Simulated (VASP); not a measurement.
# K3Na (Pm-3m) in VASP: notebook

K3Na is run at these levels: PBEsol; tasks: single point.

Program: VASP 6.6.1. These are calculated values, not measurements. Logs are shortened: lines on timing, memory, paths and dates and some standing lists are left out, and cuts for length are marked.

**1. The cell of the first run**

It takes space group Pm-3m (No. 221, cubic). Conventional cell: a = 6.239 Å, b = 6.239 Å, c = 6.239 Å, α = 90.00°, β = 90.00°, γ = 90.00°. K (site symmetry 4/mmm) has 8 K at 4.41 Å and 4 Na at 4.41 Å within 5.8 Å. Within 5.8 Å of Na (site symmetry m-3m) lie 12 K at 4.41 Å.

**2. Single point, PBEsol**

Contents of INCAR:

```
PREC = Accurate ; ENCUT = 520
EDIFF = 1E-6 ; ISMEAR = 1
SIGMA = 0.2 ; LREAL = F
LASPH = T ; NELM = 100
ALGO = Normal ; ISIF = 2
LWAVE = F ; LCHARG = T
GGA = PS ; LELF = T
LVHAR = T ; NBANDS = 25
```

Contents of KPOINTS:

```
regular mesh
0
Gamma
  4 4 4
```

Contents of POSCAR:

```
K3Na
1.0
    6.2393003327      0.0000000000      0.0000000000
    0.0000000000      6.2393003327      0.0000000000
    0.0000000000      0.0000000000      6.2393003327
K Na
3 1
Direct
    0.0000000000      0.5000000000      0.5000000000
    0.5000000000      0.0000000000      0.5000000000
    0.5000000000      0.5000000000      0.0000000000
    0.0000000000      0.0000000000      0.0000000000
```

Potentials or basis: VASP PAW PBE potentials, release 64 (K_sv, Na_pv).

Run with:

```console
$ cat potpaw_PBE.64/K_sv/POTCAR potpaw_PBE.64/Na_pv/POTCAR > POTCAR
$ mpirun -np 1 vasp_std > vasp.out
```

OUTCAR:

```text
PREC = Accurate
   ENCUT = 520
   EDIFF = 1E-6
   ISMEAR = 1
   LREAL = F
   LASPH = T
   NELM = 100
   ISIF = 2
   GGA = PS

 ion  position               nearest neighbor table
   1  0.000  0.500  0.500-
   2  0.500  0.000  0.500-
   3  0.500  0.500  0.000-
   4  0.000  0.000  0.000-

  LATTYP: Found a simple cubic cell.
 ALAT       =     6.2393003327

  Lattice vectors:

 A1 = (   6.2393003327,   0.0000000000,   0.0000000000)
 A2 = (   0.0000000000,   6.2393003327,   0.0000000000)
 A3 = (   0.0000000000,   0.0000000000,   6.2393003327)

Analysis of symmetry for initial positions (statically):
=====================================================================
 Subroutine PRICEL returns:
 Original cell was already a primitive cell.

 Routine SETGRP: Setting up the symmetry group for a
 simple cubic supercell.

 Subroutine GETGRP returns: Found 48 space group operations
 (whereof 48 operations were pure point group operations)
 out of a pool of 48 trial point group operations.

The static configuration has the point symmetry O_h .

Analysis of symmetry for dynamics (positions and initial velocities):
=====================================================================
 Subroutine PRICEL returns:
 Original cell was already a primitive cell.

 Routine SETGRP: Setting up the symmetry group for a
 simple cubic supercell.

 Subroutine GETGRP returns: Found 48 space group operations
 (whereof 48 operations were pure point group operations)
 out of a pool of 48 trial point group operations.

The dynamic configuration has the point symmetry O_h .

 Subroutine INISYM returns: Found 48 space group operations
 (whereof 48 operations are pure point group operations),
 and found     1 'primitive' translations

----------------------------------------------------------------------------------------

                                     Primitive cell

  volume of cell :     242.8889

  direct lattice vectors                    reciprocal lattice vectors
     6.239300333  0.000000000  0.000000000     0.160274381  0.000000000  0.000000000
     0.000000000  6.239300333  0.000000000     0.000000000  0.160274381  0.000000000
     0.000000000  0.000000000  6.239300333     0.000000000  0.000000000  0.160274381

  length of vectors
     6.239300333  6.239300333  6.239300333     0.160274381  0.160274381  0.160274381

  position of ions in fractional coordinates (direct lattice)
     0.000000000  0.500000000  0.500000000
     0.500000000  0.000000000  0.500000000
     0.500000000  0.500000000  0.000000000
     0.000000000  0.000000000  0.000000000

  ion indices of the primitive-cell ions
   primitive index   ion index
                 1           1
                 2           2
                 3           3
                 4           4

----------------------------------------------------------------------------------------

 KPOINTS: regular mesh

Automatic generation of k-mesh.
 Grid dimensions read from file:
 generate k-points for:    4    4    4

 Generating k-lattice:

  Cartesian coordinates                     Fractional coordinates (reciprocal lattice)
     0.040068595  0.000000000  0.000000000     0.250000000  0.000000000  0.000000000
     0.000000000  0.040068595  0.000000000     0.000000000  0.250000000  0.000000000
     0.000000000  0.000000000  0.040068595     0.000000000  0.000000000  0.250000000

  Length of vectors
     0.040068595  0.040068595  0.040068595

  Shift w.r.t. Gamma in fractional coordinates (k-lattice)
     0.000000000  0.000000000  0.000000000

 Subroutine IBZKPT returns following result:
 ===========================================

 Found     10 irreducible k-points:

 Following reciprocal coordinates:
            Coordinates               Weight
  0.000000  0.000000  0.000000      1.000000
  0.250000  0.000000  0.000000      6.000000
  0.500000  0.000000  0.000000      3.000000
  0.250000  0.250000  0.000000     12.000000
  0.500000  0.250000  0.000000     12.000000
  0.500000  0.500000  0.000000      3.000000
  0.250000  0.250000  0.250000      8.000000
  0.500000  0.250000  0.250000     12.000000
  0.500000  0.500000  0.250000      6.000000
  0.500000  0.500000  0.500000      1.000000
   k-points           NKPTS =     10   k-points in BZ     NKDIM =     10   number of bands    NBANDS=     25
   number of dos      NEDOS =    301   number of ions     NIONS =      4
   total plane-waves  NPLWV = 110592
   dimension x,y,z NGX =    48 NGY =   48 NGZ =   48
   dimension x,y,z NGXF=    96 NGYF=   96 NGZF=   96
   ions per type =               3   1
   NGX,Y,Z   is equivalent  to a cutoff of  12.79, 12.79, 12.79 a.u.
   NGXF,Y,Z  is equivalent  to a cutoff of  25.58, 25.58, 25.58 a.u.
 SYSTEM =  unknown system
   PREC   = accura    normal or accurate (medium, high low for compatibility)
   ISTART =      0    job   : 0-new  1-cont  2-samecut
   ICHARG =      2    charge: 1-file 2-atom 10-const
   ISPIN  =      1    spin polarized calculation?
   LNONCOLLINEAR =      F non collinear calculations
   LSORBIT =      F    spin-orbit coupling
   LASPH  =      T    aspherical Exc in radial PAW
   ENCUT  =  520.0 eV  38.22 Ry    6.18 a.u.  11.60 11.60 11.60*2*pi/ulx,y,z
   NELM   =    100;   NELMIN=  2; NELMDL= -5     # of ELM steps
   EDIFF  = 0.1E-05   stopping-criterion for ELM
   LREAL  =      F    real-space projection
   EDIFFG = 0.1E-04   stopping-criterion for IOM
   NSW    =      0    number of steps for IOM
   IBRION =     -1    ionic relax: 0-MD 1-quasi-New 2-CG
   NFREE  =      0    steps in history (QN), initial steepest desc. (CG)
   ISIF   =      2    stress and relaxation
   ISYM   =      2    0-nonsym 1-usesym 2-fastsym
   POTIM  = 0.5000    time-step for ionic-motion
   TEBEG  =    0.0;   TEEND  =   0.0 temperature during run
   PSTRESS=    0.0 pullay stress
   NELECT =      34.0000    total number of electrons
   NUPDOWN=      -1.0000    fix difference up-down
   EMIN   =  10.00;   EMAX   =-10.00  energy-range for DOS
   EFERMI =   0.00;   METHOD = LEGACY
   ISMEAR =     1;   SIGMA  =   0.20  broadening in eV -4-tet -1-fermi 0-gaus
   EFERMI_NEDOS =   21; number of points for ismear=-14 and -15
   IALGO  =     38    algorithm
   IMIX   =      4    mixing-type and parameters
     AMIX     =   0.40;   BMIX     =  1.00
     AMIX_MAG =   1.60;   BMIX_MAG =  1.00
  volume/ion in A,a.u.               =      60.72       409.77
  Fermi-wavevector in a.u.,A,eV,Ry     =   0.850025  1.606315  9.830797  0.722543
  Thomas-Fermi vector in A             =   1.965938
   LORBIT       =      0    0 simple, 1 ext, 2 COOP (PROOUT), +10 PAW based schemes
   GGA     = PS    functional components
   LHFCALC =     F    Hartree Fock is set to
   AEXX    =    0.0000 exact exchange contribution
   IVDW    =     0    specifies the selected vdW correction
   LEPSILON=     F    determine dielectric tensor
   LRPA    =     F    only Hartree local field effects (RPA)
 non-spin polarized calculation
 Methfessel and Paxton  Order N= 1 SIGMA  =   0.20
  energy-cutoff  :      520.00
  volume of cell :      242.89
 maximum number of plane-waves:      6619
 NGX is ok and might be reduce to    48
   NGX = 23   NGY = 23   NGZ = 23

 number of electron      34.0000021 magnetization

 Free energy of the ion-electron system (eV)
  ---------------------------------------------------
  ext. energy  EPLUGINS =         0.00000000
  ---------------------------------------------------
  free energy    TOTEN  =        -4.68152529 eV

  energy without entropy =       -4.66709737  energy(sigma->0) =       -4.67671598

 E-fermi :   0.0095     XC(G=0):  -5.9813

 val. band max:       -0.0163170931   @ k =   0.2500   0.2500   0.0000
 cond. band min:       0.0201419527   @ k =   0.5000   0.5000   0.2500
 fundamental gap:      0.0364590458
 Fermi energy:         0.0094566881

 k-point     1 :       0.0000    0.0000    0.0000
  band No.  band energies     occupation
      1     -31.8896      2.00000
      2     -31.8803      2.00000
      3     -31.8803      2.00000
      4     -25.0000      2.00000
      5     -25.0000      2.00000
      6     -25.0000      2.00000
[... 17 lines left out ...]
     24       2.7172     -0.00000
     25       2.7172     -0.00000

 k-point     2 :       0.2500    0.0000    0.0000
  band No.  band energies     occupation
      1     -31.8885      2.00000
      2     -31.8815      2.00000
      3     -31.8803      2.00000
      4     -25.0000      2.00000
      5     -25.0000      2.00000
      6     -25.0000      2.00000
[... 17 lines left out ...]
     24       2.8359     -0.00000
     25       2.8880     -0.00000

 k-point     3 :       0.5000    0.0000    0.0000
  band No.  band energies     occupation
      1     -31.8865      2.00000
      2     -31.8834      2.00000
      3     -31.8803      2.00000
      4     -25.0000      2.00000
      5     -25.0000      2.00000
      6     -25.0000      2.00000
[... 17 lines left out ...]
     24       3.0114     -0.00000
     25       3.1766     -0.00000

 k-point     4 :       0.2500    0.2500    0.0000
  band No.  band energies     occupation
      1     -31.8874      2.00000
      2     -31.8819      2.00000
      3     -31.8810      2.00000
      4     -25.0000      2.00000
      5     -25.0000      2.00000
      6     -25.0000      2.00000
[... 17 lines left out ...]
     24       2.7825     -0.00000
     25       2.8628     -0.00000

 k-point     5 :       0.5000    0.2500    0.0000
  band No.  band energies     occupation
      1     -31.8856      2.00000
      2     -31.8834      2.00000
      3     -31.8812      2.00000
      4     -25.0000      2.00000
      5     -25.0000      2.00000
      6     -25.0000      2.00000
[... 17 lines left out ...]
     24       3.0175     -0.00000
     25       3.3021     -0.00000

 k-point     6 :       0.5000    0.5000    0.0000
  band No.  band energies     occupation
      1     -31.8834      2.00000
      2     -31.8834      2.00000
      3     -31.8834      2.00000
      4     -25.0000      2.00000
      5     -25.0000      2.00000
      6     -25.0000      2.00000
[... 17 lines left out ...]
     24       2.8732     -0.00000
     25       2.8732     -0.00000

 k-point     7 :       0.2500    0.2500    0.2500
  band No.  band energies     occupation
      1     -31.8865      2.00000
      2     -31.8819      2.00000
      3     -31.8819      2.00000
      4     -25.0000      2.00000
      5     -25.0000      2.00000
      6     -25.0000      2.00000
[... 17 lines left out ...]
     24       3.1799     -0.00000
     25       3.1801     -0.00000

 k-point     8 :       0.5000    0.2500    0.2500
  band No.  band energies     occupation
      1     -31.8850      2.00000
      2     -31.8834      2.00000
      3     -31.8818      2.00000
      4     -25.0000      2.00000
      5     -25.0000      2.00000
      6     -25.0000      2.00000
[... 17 lines left out ...]
     24       3.3739     -0.00000
     25       3.3830     -0.00000

 k-point     9 :       0.5000    0.5000    0.2500
  band No.  band energies     occupation
      1     -31.8834      2.00000
      2     -31.8834      2.00000
      3     -31.8834      2.00000
      4     -25.0000      2.00000
      5     -25.0000      2.00000
      6     -25.0000      2.00000
[... 17 lines left out ...]
     24       3.8822     -0.00000
     25       3.8823     -0.00000

 k-point    10 :       0.5000    0.5000    0.5000
  band No.  band energies     occupation
      1     -31.8834      2.00000
      2     -31.8834      2.00000
      3     -31.8834      2.00000
      4     -25.0000      2.00000
      5     -25.0000      2.00000
      6     -25.0000      2.00000
[... 17 lines left out ...]
     24       4.2790      0.00000
     25       4.2885      0.00000

------------------------ aborting loop because EDIFF is reached ----------------------------------------

  FORCE on cell =-STRESS in cart. coord.  units (eV):
  Direction    XX          YY          ZZ          XY          YZ          ZX
  --------------------------------------------------------------------------------------
  -------------------------------------------------------------------------------------
  Total        0.0651307      0.0651307      0.0651307     -0.0000000     -0.0000000     -0.0000000
  in kB        0.4296242      0.4296242      0.4296242     -0.0000000     -0.0000000     -0.0000000
  external PRESSURE =       0.4296242 kB  Pullay stress =       0.0000000 kB

 VOLUME and BASIS-vectors are now :
 -----------------------------------------------------------------------------
  energy-cutoff  :      520.00
  volume of cell :      242.89
      direct lattice vectors                 reciprocal lattice vectors
     6.239300333  0.000000000  0.000000000     0.160274381  0.000000000  0.000000000
     0.000000000  6.239300333  0.000000000     0.000000000  0.160274381  0.000000000
     0.000000000  0.000000000  6.239300333     0.000000000  0.000000000  0.160274381

 POSITION                                       TOTAL-FORCE (eV/Angst)
 -----------------------------------------------------------------------------------
      0.00000      3.11965      3.11965         0.000000      0.000000      0.000000
      3.11965      0.00000      3.11965         0.000000      0.000000      0.000000
      3.11965      3.11965      0.00000         0.000000      0.000000      0.000000
      0.00000      0.00000      0.00000         0.000000      0.000000      0.000000
 -----------------------------------------------------------------------------------
    total drift:                                0.000000     -0.000000     -0.000000

  FREE ENERGIE OF THE ION-ELECTRON SYSTEM (eV)
  ---------------------------------------------------
  free  energy   TOTEN  =        -4.6815252923 eV

  energy  without entropy=       -4.6670973686  energy(sigma->0) =       -4.67671598
```

Wall time 22 s (1 thread of Intel Xeon 6975P-C (Granite Rapids), shared host); peak memory 0.32 GiB.

Results:

* Free energy: -4.6815 eV
* Pressure: 0.0 GPa
* Band gap on the k mesh: zero (bands 17 and 18 overlap by 0.98 eV)

Caveat: the PAW data sets were made with another functional, which shifts forces and pressure a little.

(Part 1 of 3 ends here.)

The gap in the log of VASP goes by the Fermi energy; the results here count the filled bands.